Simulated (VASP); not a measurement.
# Sc2Pd (Fm-3m) in VASP: relaxation of cell and atoms with PBE

Aim: the relaxation of cell and atoms of Sc2Pd with PBE.

Program: VASP 6.6.1. These are calculated values, not measurements. Logs are shortened: lines on timing, memory, paths and dates and some standing lists are left out, and cuts for length are marked.

## 1. The cell of the first run

Symmetry: Fm-3m, No. 225, cubic system. Conventional cell: a = 5.680 Å, b = 5.680 Å, c = 5.680 Å, α = 90.00°, β = 90.00°, γ = 90.00°. Sc (site symmetry -43m) has 4 Pd at 2.46 Å and 6 Sc at 2.84 Å within 3.2 Å. Within 3.2 Å of Pd (site symmetry m-3m) lie 8 Sc at 2.46 Å.

The cell was generated, and may not be a known phase.

## 2. Relaxation of cell and atoms, PBE

Contents of INCAR:

```
SYSTEM = Sc2Pd
PREC = Accurate ; ENCUT = 500
EDIFF = 1E-7 ; ISMEAR = 0
SIGMA = 0.1 ; LREAL = .FALSE.
LASPH = .TRUE. ; NELM = 120
ALGO = Normal ; ISIF = 3
LWAVE = .FALSE. ; LCHARG = .FALSE.
GGA = PE ; IBRION = 2
NSW = 90 ; EDIFFG = -0.04
GGA_COMPAT = .FALSE. ; NELMIN = 4
```

Contents of KPOINTS:

```
Automatic mesh
0
G
  6 6 6
  0 0 0
```

Contents of POSCAR:

```
Sc2Pd
1.0
    0.0000000000      2.8402299100      2.8402299100
    2.8402299100      0.0000000000      2.8402299100
    2.8402299100      2.8402299100      0.0000000000
Sc Pd
2 1
Direct
    0.2500000000      0.2500000000      0.2500000000
    0.7500000000      0.7500000000      0.7500000000
    0.0000000000      0.0000000000      0.0000000000
```

Potentials or basis: VASP PAW PBE potentials, release 64 (Sc_sv, Pd).

Run with:

```sh
$ cat potpaw_PBE.64/Sc_sv/POTCAR potpaw_PBE.64/Pd/POTCAR > POTCAR
$ mpirun -np 1 vasp_std > vasp.out
```

OUTCAR:

```text
SYSTEM = Sc2Pd
   PREC = Accurate
   ENCUT = 500
   EDIFF = 1E-7
   ISMEAR = 0
   LREAL = .FALSE.
   LASPH = .TRUE.
   NELM = 120
   ISIF = 3
   GGA = PE
   IBRION = 2
   NSW = 90
   EDIFFG = -0.04
   NELMIN = 4

 ion  position               nearest neighbor table
   1  0.250  0.250  0.250-   3 2.46   3 2.46   3 2.46   3 2.46   2 2.84   2 2.84   2 2.84   2 2.84
                             2 2.84   2 2.84
   2  0.750  0.750  0.750-   3 2.46   3 2.46   3 2.46   3 2.46   1 2.84   1 2.84   1 2.84   1 2.84
                             1 2.84   1 2.84
   3  0.000  0.000  0.000-   1 2.46   2 2.46   2 2.46   2 2.46   2 2.46   1 2.46   1 2.46   1 2.46

  LATTYP: Found a face centered cubic cell.
 ALAT       =     5.6804598200

  Lattice vectors:

 A1 = (   0.0000000000,   2.8402299100,   2.8402299100)
 A2 = (   2.8402299100,   0.0000000000,   2.8402299100)
 A3 = (   2.8402299100,   2.8402299100,   0.0000000000)

Analysis of symmetry for initial positions (statically):
=====================================================================
 Subroutine PRICEL returns:
 Original cell was already a primitive cell.

 Routine SETGRP: Setting up the symmetry group for a
 face centered cubic supercell.

 Subroutine GETGRP returns: Found 48 space group operations
 (whereof 48 operations were pure point group operations)
 out of a pool of 48 trial point group operations.

The static configuration has the point symmetry O_h .

Analysis of symmetry for dynamics (positions and initial velocities):
=====================================================================
 Subroutine PRICEL returns:
 Original cell was already a primitive cell.

 Routine SETGRP: Setting up the symmetry group for a
 face centered cubic supercell.

 Subroutine GETGRP returns: Found 48 space group operations
 (whereof 48 operations were pure point group operations)
 out of a pool of 48 trial point group operations.

The dynamic configuration has the point symmetry O_h .

 Subroutine INISYM returns: Found 48 space group operations
 (whereof 48 operations are pure point group operations),
 and found     1 'primitive' translations

----------------------------------------------------------------------------------------

                                     Primitive cell

  volume of cell :      45.8237

  direct lattice vectors                    reciprocal lattice vectors
     0.000000000  2.840229910  2.840229910    -0.176042087  0.176042087  0.176042087
     2.840229910  0.000000000  2.840229910     0.176042087 -0.176042087  0.176042087
     2.840229910  2.840229910  0.000000000     0.176042087  0.176042087 -0.176042087

  length of vectors
     4.016691659  4.016691659  4.016691659     0.304913838  0.304913838  0.304913838

  position of ions in fractional coordinates (direct lattice)
     0.250000000  0.250000000  0.250000000
     0.750000000  0.750000000  0.750000000
     0.000000000  0.000000000  0.000000000

  ion indices of the primitive-cell ions
   primitive index   ion index
                 1           1
                 2           2
                 3           3

----------------------------------------------------------------------------------------

 KPOINTS: Automatic mesh

Automatic generation of k-mesh.
 Grid dimensions read from file:
 generate k-points for:    6    6    6

 Generating k-lattice:

  Cartesian coordinates                     Fractional coordinates (reciprocal lattice)
    -0.029340348  0.029340348  0.029340348     0.166666667  0.000000000  0.000000000
     0.029340348 -0.029340348  0.029340348     0.000000000  0.166666667  0.000000000
     0.029340348  0.029340348 -0.029340348     0.000000000  0.000000000  0.166666667

  Length of vectors
     0.050818973  0.050818973  0.050818973

  Shift w.r.t. Gamma in fractional coordinates (k-lattice)
     0.000000000  0.000000000  0.000000000

 Subroutine IBZKPT returns following result:
 ===========================================

 Found     16 irreducible k-points:

 Following reciprocal coordinates:
            Coordinates               Weight
  0.000000  0.000000  0.000000      1.000000
  0.166667  0.000000  0.000000      8.000000
  0.333333  0.000000  0.000000      8.000000
  0.500000  0.000000  0.000000      4.000000
  0.166667  0.166667  0.000000      6.000000
  0.333333  0.166667  0.000000     24.000000
[... 8 lines left out ...]
 -0.333333  0.333333  0.166667     24.000000
 -0.333333  0.500000  0.166667     12.000000
   k-points           NKPTS =     16   k-points in BZ     NKDIM =     16   number of bands    NBANDS=     20
   number of dos      NEDOS =    301   number of ions     NIONS =      3
   total plane-waves  NPLWV =  27000
   dimension x,y,z NGX =    30 NGY =   30 NGZ =   30
   dimension x,y,z NGXF=    60 NGYF=   60 NGZF=   60
   ions per type =               2   1
   NGX,Y,Z   is equivalent  to a cutoff of  12.42, 12.42, 12.42 a.u.
   NGXF,Y,Z  is equivalent  to a cutoff of  24.83, 24.83, 24.83 a.u.
 SYSTEM =  Sc2Pd
   PREC   = accura    normal or accurate (medium, high low for compatibility)
   ISTART =      0    job   : 0-new  1-cont  2-samecut
   ICHARG =      2    charge: 1-file 2-atom 10-const
   ISPIN  =      1    spin polarized calculation?
   LNONCOLLINEAR =      F non collinear calculations
   LSORBIT =      F    spin-orbit coupling
   LASPH  =      T    aspherical Exc in radial PAW
   ENCUT  =  500.0 eV  36.75 Ry    6.06 a.u.   7.32  7.32  7.32*2*pi/ulx,y,z
   NELM   =    120;   NELMIN=  4; NELMDL= -5     # of ELM steps
   EDIFF  = 0.1E-06   stopping-criterion for ELM
   LREAL  =      F    real-space projection
   EDIFFG = -.4E-01   stopping-criterion for IOM
   NSW    =     90    number of steps for IOM
   IBRION =      2    ionic relax: 0-MD 1-quasi-New 2-CG
   NFREE  =      1    steps in history (QN), initial steepest desc. (CG)
   ISIF   =      3    stress and relaxation
   ISYM   =      2    0-nonsym 1-usesym 2-fastsym
   POTIM  = 0.5000    time-step for ionic-motion
   TEBEG  =    0.0;   TEEND  =   0.0 temperature during run
   PSTRESS=    0.0 pullay stress
   NELECT =      32.0000    total number of electrons
   NUPDOWN=      -1.0000    fix difference up-down
   EMIN   =  10.00;   EMAX   =-10.00  energy-range for DOS
   EFERMI =   0.00;   METHOD = LEGACY
   ISMEAR =     0;   SIGMA  =   0.10  broadening in eV -4-tet -1-fermi 0-gaus
   EFERMI_NEDOS =   21; number of points for ismear=-14 and -15
   IALGO  =     38    algorithm
   IMIX   =      4    mixing-type and parameters
     AMIX     =   0.40;   BMIX     =  1.00
     AMIX_MAG =   1.60;   BMIX_MAG =  1.00
  volume/ion in A,a.u.               =      15.27       103.08
  Fermi-wavevector in a.u.,A,eV,Ry     =   1.452428  2.744691 28.702137  2.109548
  Thomas-Fermi vector in A             =   2.569811
   LORBIT       =      0    0 simple, 1 ext, 2 COOP (PROOUT), +10 PAW based schemes
   GGA     = PE    functional components
   LHFCALC =     F    Hartree Fock is set to
   AEXX    =    0.0000 exact exchange contribution
   IVDW    =     0    specifies the selected vdW correction
   LEPSILON=     F    determine dielectric tensor
   LRPA    =     F    only Hartree local field effects (RPA)
 conjugate gradient relaxation of ions
 non-spin polarized calculation
 Gauss-broadening in eV      SIGMA  =   0.10
  energy-cutoff  :      500.00
  volume of cell :       45.82
 maximum number of plane-waves:      1211
 NGX is ok and might be reduce to    30
   NGX = 15   NGY = 15   NGZ = 15

--------------------------------------- Ionic step        1  -------------------------------------------

 number of electron      31.9999994 magnetization

 Free energy of the ion-electron system (eV)
  ---------------------------------------------------
  ext. energy  EPLUGINS =         0.00000000
  ---------------------------------------------------
  free energy    TOTEN  =       -15.61602826 eV

  energy without entropy =      -15.59316198  energy(sigma->0) =      -15.60459512

------------------------ aborting loop because EDIFF is reached ----------------------------------------

  FORCE on cell =-STRESS in cart. coord.  units (eV):
  Direction    XX          YY          ZZ          XY          YZ          ZX
  --------------------------------------------------------------------------------------
  -------------------------------------------------------------------------------------
  Total       18.9351284     18.9351284     18.9351284      0.0000000      0.0000000      0.0000000
  in kB      662.0462843    662.0462843    662.0462843      0.0000000      0.0000000      0.0000000
  external PRESSURE =     662.0462843 kB  Pullay stress =       0.0000000 kB

 VOLUME and BASIS-vectors are now :
 -----------------------------------------------------------------------------
  energy-cutoff  :      500.00
  volume of cell :       45.82
      direct lattice vectors                 reciprocal lattice vectors
     0.000000000  2.840229910  2.840229910    -0.176042087  0.176042087  0.176042087
     2.840229910  0.000000000  2.840229910     0.176042087 -0.176042087  0.176042087
     2.840229910  2.840229910  0.000000000     0.176042087  0.176042087 -0.176042087

 POSITION                                       TOTAL-FORCE (eV/Angst)
 -----------------------------------------------------------------------------------
      1.42011      1.42011      1.42011        -0.000000      0.000000     -0.000000
      4.26034      4.26034      4.26034        -0.000000     -0.000000      0.000000
      0.00000      0.00000      0.00000         0.000000     -0.000000     -0.000000
 -----------------------------------------------------------------------------------
    total drift:                                0.000000     -0.000000      0.000000

  FREE ENERGIE OF THE ION-ELECTRON SYSTEM (eV)
  ---------------------------------------------------
  free  energy   TOTEN  =       -15.6160282625 eV

  energy  without entropy=      -15.5931619793  energy(sigma->0) =      -15.60459512

--------------------------------------- Ionic step        2  -------------------------------------------

 number of electron      32.0000012 magnetization

 E-fermi :   2.3111     XC(G=0):  -8.5714

 val. band max:        2.3018110153   @ k =   0.5000   0.3333   0.0000
 cond. band min:       2.3122204024   @ k =   0.3333   0.0000   0.0000
 fundamental gap:      0.0104093871
 Fermi energy:         2.3111310416

 k-point     1 :       0.0000    0.0000    0.0000
  band No.  band energies     occupation
      1     -48.5745      2.00000
      2     -48.5644      2.00000
      3     -27.1662      2.00000
      4     -27.1662      2.00000
      5     -27.1662      2.00000
      6     -27.1244      2.00000
[... 12 lines left out ...]
     19       2.6681      0.00000
     20       4.0531      0.00000
[... 439 lines left out ...]
 POSITION                                       TOTAL-FORCE (eV/Angst)
 -----------------------------------------------------------------------------------
      1.62566      1.62566      1.62566         0.000000      0.000000      0.000000
      4.87699      4.87699      4.87699        -0.000000     -0.000000     -0.000000
      0.00000      0.00000      0.00000         0.000000      0.000000      0.000000
 -----------------------------------------------------------------------------------
    total drift:                                0.000000     -0.000000      0.000000

  FREE ENERGIE OF THE ION-ELECTRON SYSTEM (eV)
  ---------------------------------------------------
  free  energy   TOTEN  =       -19.0196959447 eV

  energy  without entropy=      -19.0072610990  energy(sigma->0) =      -19.01347852

--------------------------------------- Ionic step        5  -------------------------------------------

 number of electron      32.0000009 magnetization

 Free energy of the ion-electron system (eV)
  ---------------------------------------------------
  ext. energy  EPLUGINS =         0.00000000
  ---------------------------------------------------
  free energy    TOTEN  =       -19.02022692 eV

  energy without entropy =      -19.00785766  energy(sigma->0) =      -19.01404229

 E-fermi :   4.9763     XC(G=0): -10.2289

 val. band max:        4.8974200713   @ k =   0.3333   0.0000   0.0000
 cond. band min:       5.0348901964   @ k =   0.3333   0.1667   0.0000
 fundamental gap:      0.1374701251
 Fermi energy:         4.9763199233

 k-point     1 :       0.0000    0.0000    0.0000
  band No.  band energies     occupation
      1     -44.9705      2.00000
      2     -44.9074      2.00000
      3     -23.6609      2.00000
      4     -23.6609      2.00000
      5     -23.6609      2.00000
      6     -23.4833      2.00000
[... 12 lines left out ...]
     19       5.6982      0.00000
     20       8.0141      0.00000
[... 365 lines left out ...]
 POSITION                                       TOTAL-FORCE (eV/Angst)
 -----------------------------------------------------------------------------------
      1.62155      1.62155      1.62155         0.000000     -0.000000      0.000000
      4.86465      4.86465      4.86465         0.000000      0.000000     -0.000000
      0.00000      0.00000      0.00000        -0.000000      0.000000     -0.000000
 -----------------------------------------------------------------------------------
    total drift:                                0.000000     -0.000000      0.000000

  FREE ENERGIE OF THE ION-ELECTRON SYSTEM (eV)
  ---------------------------------------------------
  free  energy   TOTEN  =       -19.0202269186 eV

  energy  without entropy=      -19.0078576585  energy(sigma->0) =      -19.01404229

 reached required accuracy - stopping structural energy minimisation
```

Run time: 89 s. Hardware: 1 thread of Intel Xeon 8481C, shared host; peak memory 0.18 GiB.

What came out:

```
Free energy                           : -19.0202 eV
Relaxed volume                        : 22.74 Å³/atom
Relaxed cell                          : a = 4.586 Å, b = 4.586 Å, c = 4.586 Å, α = 60.00°, β = 60.00°, γ = 60.00°
Space group after relaxing (to 0.1 Å) : Fm-3m (No. 225)
Energy gained by relaxing             : 1134.7 meV/atom
Ionic steps                           : 5
Pressure after relaxing               : 0.1 GPa
Band gap on the k mesh                : zero (bands 16 and 17 overlap by 0.96 eV)
```

Step by step:
| step | energy change (eV) | largest force (eV/Å) | pressure (GPa) | volume (Å³) |
| --- | --- | --- | --- | --- |
| 1 | 0.0000 | 0.0000 | 66.20 | 45.82 |
| 2 | -1.4399 | 0.0000 | -13.12 | 101.72 |
| 3 | -3.3994 | 0.0000 | -1.30 | 69.52 |
| 4 | -3.4037 | 0.0000 | -0.45 | 68.74 |
| 5 | -3.4042 | 0.0000 | 0.14 | 68.22 |

Final structure:
```xyz
3
Lattice="0.0000 3.2431 3.2431 3.2431 0.0000 3.2431 3.2431 3.2431 0.0000" Properties=species:S:1:pos:R:3 pbc="T T T"
Sc    1.6216    1.6216    1.6216
Sc    4.8647    4.8647    4.8647
Pd    0.0000    0.0000    0.0000
```

Levels at points of the mesh, in eV from the Fermi level:
| k point | band 13 | band 14 | band 15 | band 16 | band 17 | band 18 | band 19 | band 20 |
| --- | --- | --- | --- | --- | --- | --- | --- | --- |
| (0.00, 0.00, 0.00) | -3.71 | -3.71 | -0.67 | -0.67 | -0.67 | 0.72 | 0.72 | 3.04 |
| (0.50, 0.00, 0.00) | -3.62 | -3.18 | -2.42 | 0.17 | 0.17 | 1.41 | 1.41 | 1.60 |
| (0.50, 0.50, 0.00) | -3.31 | -2.65 | -2.37 | 0.12 | 0.40 | 1.11 | 1.26 | 1.26 |

Caveat: the volume moved by over 15 % at a fixed basis, so the end points are rough.

The gap in the log of VASP goes by the Fermi energy; the results here count the filled bands.